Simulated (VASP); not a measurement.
# CuS (Fm-3m) in VASP: notebook

One crystal, CuS, is run at these levels: r2SCAN; tasks: single point.

All numbers are computed with VASP 6.6.1; they aren't measurements. Logs are shortened: lines on timing, memory, paths and dates and some standing lists are left out, and cuts for length are marked.

## Step 1: Starting point

Symmetry: Fm-3m, No. 225, cubic system. Conventional cell: a = 4.880 Å, b = 4.880 Å, c = 4.880 Å, α = 90.00°, β = 90.00°, γ = 90.00°. Around Cu (site symmetry m-3m) lie 6 S at 2.44 Å. S (site symmetry m-3m) is surrounded by 6 Cu at 2.44 Å.

Measurements of this composition are mostly on another form, of space group No. 194.

## Step 2: Single point, r2SCAN

POSCAR

```
CuS
1.0
    0.0000000000      2.4399030000      2.4399030000
    2.4399030000      0.0000000000      2.4399030000
    2.4399030000      2.4399030000      0.0000000000
Cu S
1 1
Direct
    0.0000000000      0.0000000000      0.0000000000
    0.5000000000      0.5000000000      0.5000000000
```

INCAR.step1

```
SYSTEM = CuS
PREC     = Accurate       ! precision mode
ENCUT    = 520            ! plane-wave cutoff, eV
ISMEAR   = 0              ! smearing method
SIGMA    = 0.15           ! smearing width, eV
LREAL    = .False.        ! projectors in reciprocal space
LASPH    = .True.         ! aspherical terms in the spheres
NELM     = 100            ! most SCF steps
NBANDS   = 16             ! bands
GGA      = PE             ! functional
ALGO     = Normal         ! electronic algorithm
EDIFF    = 1E-4           ! SCF threshold, eV
LWAVE    = .True.         ! write WAVECAR
LCHARG   = .False.        ! write CHGCAR
```

INCAR.step2

```
SYSTEM = CuS
PREC     = Accurate       ! precision mode
ENCUT    = 520            ! plane-wave cutoff, eV
EDIFF    = 1E-6           ! SCF threshold, eV
ISMEAR   = 0              ! smearing method
SIGMA    = 0.15           ! smearing width, eV
LREAL    = .False.        ! projectors in reciprocal space
LASPH    = .True.         ! aspherical terms in the spheres
NELM     = 100            ! most SCF steps
ALGO     = Normal         ! electronic algorithm
ISIF     = 2              ! what is computed and relaxed
LWAVE    = .False.        ! write WAVECAR
LCHARG   = .False.        ! write CHGCAR
METAGGA  = R2SCAN         ! meta-GGA
LMIXTAU  = .True.       
NBANDS   = 16             ! bands
ISTART   = 1
```

KPOINTS

```
regular mesh
0
Gamma
  8 8 8
  0 0 0
```

Potentials or basis: VASP PAW PBE potentials, release 64 (Cu, S).

Command:

```console
cat potpaw_PBE.64/Cu/POTCAR potpaw_PBE.64/S/POTCAR > POTCAR
cp INCAR.step1 INCAR
mpirun -np 1 vasp_std > vasp.out
cp INCAR.step2 INCAR
mpirun -np 1 vasp_std > vasp.out
```

OUTCAR:

```text
SYSTEM = CuS
   PREC = Accurate
   ENCUT = 520
   EDIFF = 1E-6
   ISMEAR = 0
   LREAL = .False.
   LASPH = .True.
   NELM = 100
   ISIF = 2
   METAGGA = R2SCAN
   ISTART = 1

 ion  position               nearest neighbor table
   1  0.000  0.000  0.000-   2 2.44   2 2.44   2 2.44   2 2.44   2 2.44   2 2.44
   2  0.500  0.500  0.500-   1 2.44   1 2.44   1 2.44   1 2.44   1 2.44   1 2.44

  LATTYP: Found a face centered cubic cell.
 ALAT       =     4.8798060000

  Lattice vectors:

 A1 = (   0.0000000000,   2.4399030000,   2.4399030000)
 A2 = (   2.4399030000,   0.0000000000,   2.4399030000)
 A3 = (   2.4399030000,   2.4399030000,   0.0000000000)

Analysis of symmetry for initial positions (statically):
=====================================================================
 Subroutine PRICEL returns:
 Original cell was already a primitive cell.

 Routine SETGRP: Setting up the symmetry group for a
 face centered cubic supercell.

 Subroutine GETGRP returns: Found 48 space group operations
 (whereof 48 operations were pure point group operations)
 out of a pool of 48 trial point group operations.

The static configuration has the point symmetry O_h .

Analysis of symmetry for dynamics (positions and initial velocities):
=====================================================================
 Subroutine PRICEL returns:
 Original cell was already a primitive cell.

 Routine SETGRP: Setting up the symmetry group for a
 face centered cubic supercell.

 Subroutine GETGRP returns: Found 48 space group operations
 (whereof 48 operations were pure point group operations)
 out of a pool of 48 trial point group operations.

The dynamic configuration has the point symmetry O_h .

 Subroutine INISYM returns: Found 48 space group operations
 (whereof 48 operations are pure point group operations),
 and found     1 'primitive' translations

----------------------------------------------------------------------------------------

                                     Primitive cell

  volume of cell :      29.0501

  direct lattice vectors                    reciprocal lattice vectors
     0.000000000  2.439903000  2.439903000    -0.204926179  0.204926179  0.204926179
     2.439903000  0.000000000  2.439903000     0.204926179 -0.204926179  0.204926179
     2.439903000  2.439903000  0.000000000     0.204926179  0.204926179 -0.204926179

  length of vectors
     3.450543913  3.450543913  3.450543913     0.354942555  0.354942555  0.354942555

  position of ions in fractional coordinates (direct lattice)
     0.000000000  0.000000000  0.000000000
     0.500000000  0.500000000  0.500000000

  ion indices of the primitive-cell ions
   primitive index   ion index
                 1           1
                 2           2

----------------------------------------------------------------------------------------

 KPOINTS: regular mesh

Automatic generation of k-mesh.
 Grid dimensions read from file:
 generate k-points for:    8    8    8

 Generating k-lattice:

  Cartesian coordinates                     Fractional coordinates (reciprocal lattice)
    -0.025615772  0.025615772  0.025615772     0.125000000  0.000000000  0.000000000
     0.025615772 -0.025615772  0.025615772     0.000000000  0.125000000  0.000000000
     0.025615772  0.025615772 -0.025615772     0.000000000  0.000000000  0.125000000

  Length of vectors
     0.044367819  0.044367819  0.044367819

  Shift w.r.t. Gamma in fractional coordinates (k-lattice)
     0.000000000  0.000000000  0.000000000

 Subroutine IBZKPT returns following result:
 ===========================================

 Found     29 irreducible k-points:

 Following reciprocal coordinates:
            Coordinates               Weight
  0.000000  0.000000  0.000000      1.000000
  0.125000  0.000000  0.000000      8.000000
  0.250000  0.000000  0.000000      8.000000
  0.375000  0.000000  0.000000      8.000000
  0.500000  0.000000  0.000000      4.000000
  0.125000  0.125000  0.000000      6.000000
[... 16 lines left out ...]
  0.500000  0.250000  0.125000     48.000000
 -0.375000  0.250000  0.125000     24.000000
 [... further k-points ...]
   k-points           NKPTS =     29   k-points in BZ     NKDIM =     29   number of bands    NBANDS=     16
   number of dos      NEDOS =    301   number of ions     NIONS =      2
   total plane-waves  NPLWV =  21952
   dimension x,y,z NGX =    28 NGY =   28 NGZ =   28
   dimension x,y,z NGXF=    56 NGYF=   56 NGZF=   56
   ions per type =               1   1
   NGX,Y,Z   is equivalent  to a cutoff of  13.49, 13.49, 13.49 a.u.
   NGXF,Y,Z  is equivalent  to a cutoff of  26.98, 26.98, 26.98 a.u.
 SYSTEM =  CuS
   PREC   = accura    normal or accurate (medium, high low for compatibility)
   ISTART =      1    job   : 0-new  1-cont  2-samecut
   ICHARG =      0    charge: 1-file 2-atom 10-const
   ISPIN  =      1    spin polarized calculation?
   LNONCOLLINEAR =      F non collinear calculations
   LSORBIT =      F    spin-orbit coupling
   LASPH  =      T    aspherical Exc in radial PAW
   ENCUT  =  520.0 eV  38.22 Ry    6.18 a.u.   6.42  6.42  6.42*2*pi/ulx,y,z
   NELM   =    100;   NELMIN=  2; NELMDL=  0     # of ELM steps
   EDIFF  = 0.1E-05   stopping-criterion for ELM
   LREAL  =      F    real-space projection
   EDIFFG = 0.1E-04   stopping-criterion for IOM
   NSW    =      0    number of steps for IOM
   IBRION =     -1    ionic relax: 0-MD 1-quasi-New 2-CG
   NFREE  =      0    steps in history (QN), initial steepest desc. (CG)
   ISIF   =      2    stress and relaxation
   ISYM   =      2    0-nonsym 1-usesym 2-fastsym
   POTIM  = 0.5000    time-step for ionic-motion
   TEBEG  =    0.0;   TEEND  =   0.0 temperature during run
   PSTRESS=    0.0 pullay stress
   NELECT =      17.0000    total number of electrons
   NUPDOWN=      -1.0000    fix difference up-down
   EMIN   =  10.00;   EMAX   =-10.00  energy-range for DOS
   EFERMI =   0.00;   METHOD = LEGACY
   ISMEAR =     0;   SIGMA  =   0.15  broadening in eV -4-tet -1-fermi 0-gaus
   EFERMI_NEDOS =   21; number of points for ismear=-14 and -15
   IALGO  =     38    algorithm
   IMIX   =      4    mixing-type and parameters
     AMIX     =   0.40;   BMIX     =  1.00
     AMIX_MAG =   1.60;   BMIX_MAG =  1.00
  volume/ion in A,a.u.               =      14.53        98.02
  Fermi-wavevector in a.u.,A,eV,Ry     =   1.369331  2.587661 25.511857  1.875069
  Thomas-Fermi vector in A             =   2.495216
   LORBIT       =      0    0 simple, 1 ext, 2 COOP (PROOUT), +10 PAW based schemes
   METAGGA = R2SCAN    functional components
   LHFCALC =     F    Hartree Fock is set to
   AEXX    =    0.0000 exact exchange contribution
   IVDW    =     0    specifies the selected vdW correction
   LEPSILON=     F    determine dielectric tensor
   LRPA    =     F    only Hartree local field effects (RPA)
 non-spin polarized calculation
 Gauss-broadening in eV      SIGMA  =   0.15
  energy-cutoff  :      520.00
  volume of cell :       29.05
 maximum number of plane-waves:       817
 NGX is ok and might be reduce to    28
   NGX = 13   NGY = 13   NGZ = 13

 number of electron      16.9999985 magnetization

 Free energy of the ion-electron system (eV)
  ---------------------------------------------------
  ext. energy  EPLUGINS =         0.00000000
  ---------------------------------------------------
  free energy    TOTEN  =       -19.18481820 eV

  energy without entropy =      -19.16988669  energy(sigma->0) =      -19.17735244

 E-fermi :   6.7612     XC(G=0): -12.0564

 val. band max:        6.5999036370   @ k =   0.2500   0.1250   0.0000
 cond. band min:       6.7875497901   @ k =  -0.3750   0.2500   0.0000
 fundamental gap:      0.1876461531
 Fermi energy:         6.7612228855

 k-point     1 :       0.0000    0.0000    0.0000
  band No.  band energies     occupation
      1      -8.7213      2.00000
      2       3.6737      2.00000
      3       3.6737      2.00000
      4       3.6737      2.00000
      5       3.7035      2.00000
      6       3.7035      2.00000
[... 8 lines left out ...]
     15      20.3961      0.00000
     16      20.5575      0.00000

 k-point     2 :       0.1250    0.0000    0.0000
  band No.  band energies     occupation
      1      -8.5131      2.00000
      2       3.3581      2.00000
      3       3.3661      2.00000
      4       3.3662      2.00000
      5       3.7360      2.00000
      6       3.7360      2.00000
[... 8 lines left out ...]
     15      18.6544      0.00000
     16      20.9012      0.00000

 k-point     3 :       0.2500    0.0000    0.0000
  band No.  band energies     occupation
      1      -7.9369      2.00000
      2       1.8621      2.00000
      3       2.8039      2.00000
      4       2.8040      2.00000
      5       3.8802      2.00000
      6       3.8803      2.00000
[... 8 lines left out ...]
     15      19.0602      0.00000
     16      20.4533      0.00000

 k-point     4 :       0.3750    0.0000    0.0000
  band No.  band energies     occupation
      1      -7.1949      2.00000
      2       0.1421      2.00000
      3       2.3882      2.00000
      4       2.3883      2.00000
      5       4.0310      2.00000
      6       4.0311      2.00000
[... 8 lines left out ...]
     15      20.7176      0.00000
     16      21.0355      0.00000

 k-point     5 :       0.5000    0.0000    0.0000
  band No.  band energies     occupation
      1      -6.7996      2.00000
      2      -0.6165      2.00000
      3       2.2397      2.00000
      4       2.2398      2.00000
      5       4.0954      2.00000
      6       4.0954      2.00000
[... 8 lines left out ...]
     15      21.8937      0.00000
     16      22.2409      0.00000

 k-point     6 :       0.1250    0.1250    0.0000
  band No.  band energies     occupation
      1      -8.4465      2.00000
      2       2.9002      2.00000
      3       3.5751      2.00000
      4       3.5751      2.00000
      5       3.6113      2.00000
      6       3.7340      2.00000
[... 8 lines left out ...]
     15      20.6498      0.00000
     16      22.5546      0.00000
[... 267 lines left out ...]
 k-point    21 :       0.5000    0.5000    0.0000
  band No.  band energies     occupation
      1      -6.4934      2.00000
      2       0.6291      2.00000
      3       3.2394      2.00000
      4       3.6572      2.00000
      5       3.6572      2.00000
      6       3.9118      2.00000
[... 8 lines left out ...]
     15      23.0594      0.00000
     16      23.7590      0.00000

 k-point    22 :       0.3750    0.2500    0.1250
  band No.  band energies     occupation
      1      -7.5026      2.00000
      2       1.2904      2.00000
      3       2.7024      2.00000
      4       2.8214      2.00000
      5       3.8205      2.00000
      6       4.0107      2.00000
[... 8 lines left out ...]
     15      22.1560      0.00000
     16      24.1986      0.00000

 k-point    23 :       0.5000    0.2500    0.1250
  band No.  band energies     occupation
      1      -6.8936      2.00000
      2       0.4811      2.00000
      3       2.1660      2.00000
      4       2.4330      2.00000
      5       3.9598      2.00000
      6       4.1177      2.00000
[... 8 lines left out ...]
     15      23.1862      0.00000
     16      24.3984      0.00000

 k-point    24 :      -0.3750    0.2500    0.1250
  band No.  band energies     occupation
      1      -6.5898      2.00000
      2       0.0613      2.00000
      3       1.9232      2.00000
      4       2.3099      2.00000
      5       4.0778      2.00000
      6       4.0909      2.00000
[... 8 lines left out ...]
     15      22.2382      0.00000
     16      24.7077      0.00000

 [... further k-points ...]

------------------------ aborting loop because EDIFF is reached ----------------------------------------

  FORCE on cell =-STRESS in cart. coord.  units (eV):
  Direction    XX          YY          ZZ          XY          YZ          ZX
  --------------------------------------------------------------------------------------
  -------------------------------------------------------------------------------------
  Total       -0.2372528     -0.2372528     -0.2372528      0.0000000      0.0000000     -0.0000000
  in kB      -13.0850156    -13.0850156    -13.0850156      0.0000000      0.0000000     -0.0000000
  external PRESSURE =     -13.0850156 kB  Pullay stress =       0.0000000 kB

 VOLUME and BASIS-vectors are now :
 -----------------------------------------------------------------------------
  energy-cutoff  :      520.00
  volume of cell :       29.05
      direct lattice vectors                 reciprocal lattice vectors
     0.000000000  2.439903000  2.439903000    -0.204926179  0.204926179  0.204926179
     2.439903000  0.000000000  2.439903000     0.204926179 -0.204926179  0.204926179
     2.439903000  2.439903000  0.000000000     0.204926179  0.204926179 -0.204926179

 POSITION                                       TOTAL-FORCE (eV/Angst)
 -----------------------------------------------------------------------------------
      0.00000      0.00000      0.00000        -0.000000      0.000000      0.000000
      2.43990      2.43990      2.43990         0.000000     -0.000000     -0.000000
 -----------------------------------------------------------------------------------
    total drift:                               -0.000000      0.000000      0.000000

  FREE ENERGIE OF THE ION-ELECTRON SYSTEM (eV)
  ---------------------------------------------------
  free  energy   TOTEN  =       -19.1848181955 eV

  energy  without entropy=      -19.1698866935  energy(sigma->0) =      -19.17735244
```

Wall time 68 s (1 thread of AMD EPYC 7R13 (Zen 3), shared host); peak memory 0.14 GiB.

Results:

```yaml
Free_energy: -19.1848 eV
Pressure: -1.3 GPa
Band_gap_on_the_k_mesh: none (metal or under the smearing width)
```

Caveat: the PAW data sets were made with another functional, which shifts forces and pressure a little; the run has no spin polarisation. With open d or f shells a metallic result of r2SCAN can be an artefact of self-interaction; +U or a hybrid may open a gap.

(Part 1 of 2 ends here.)
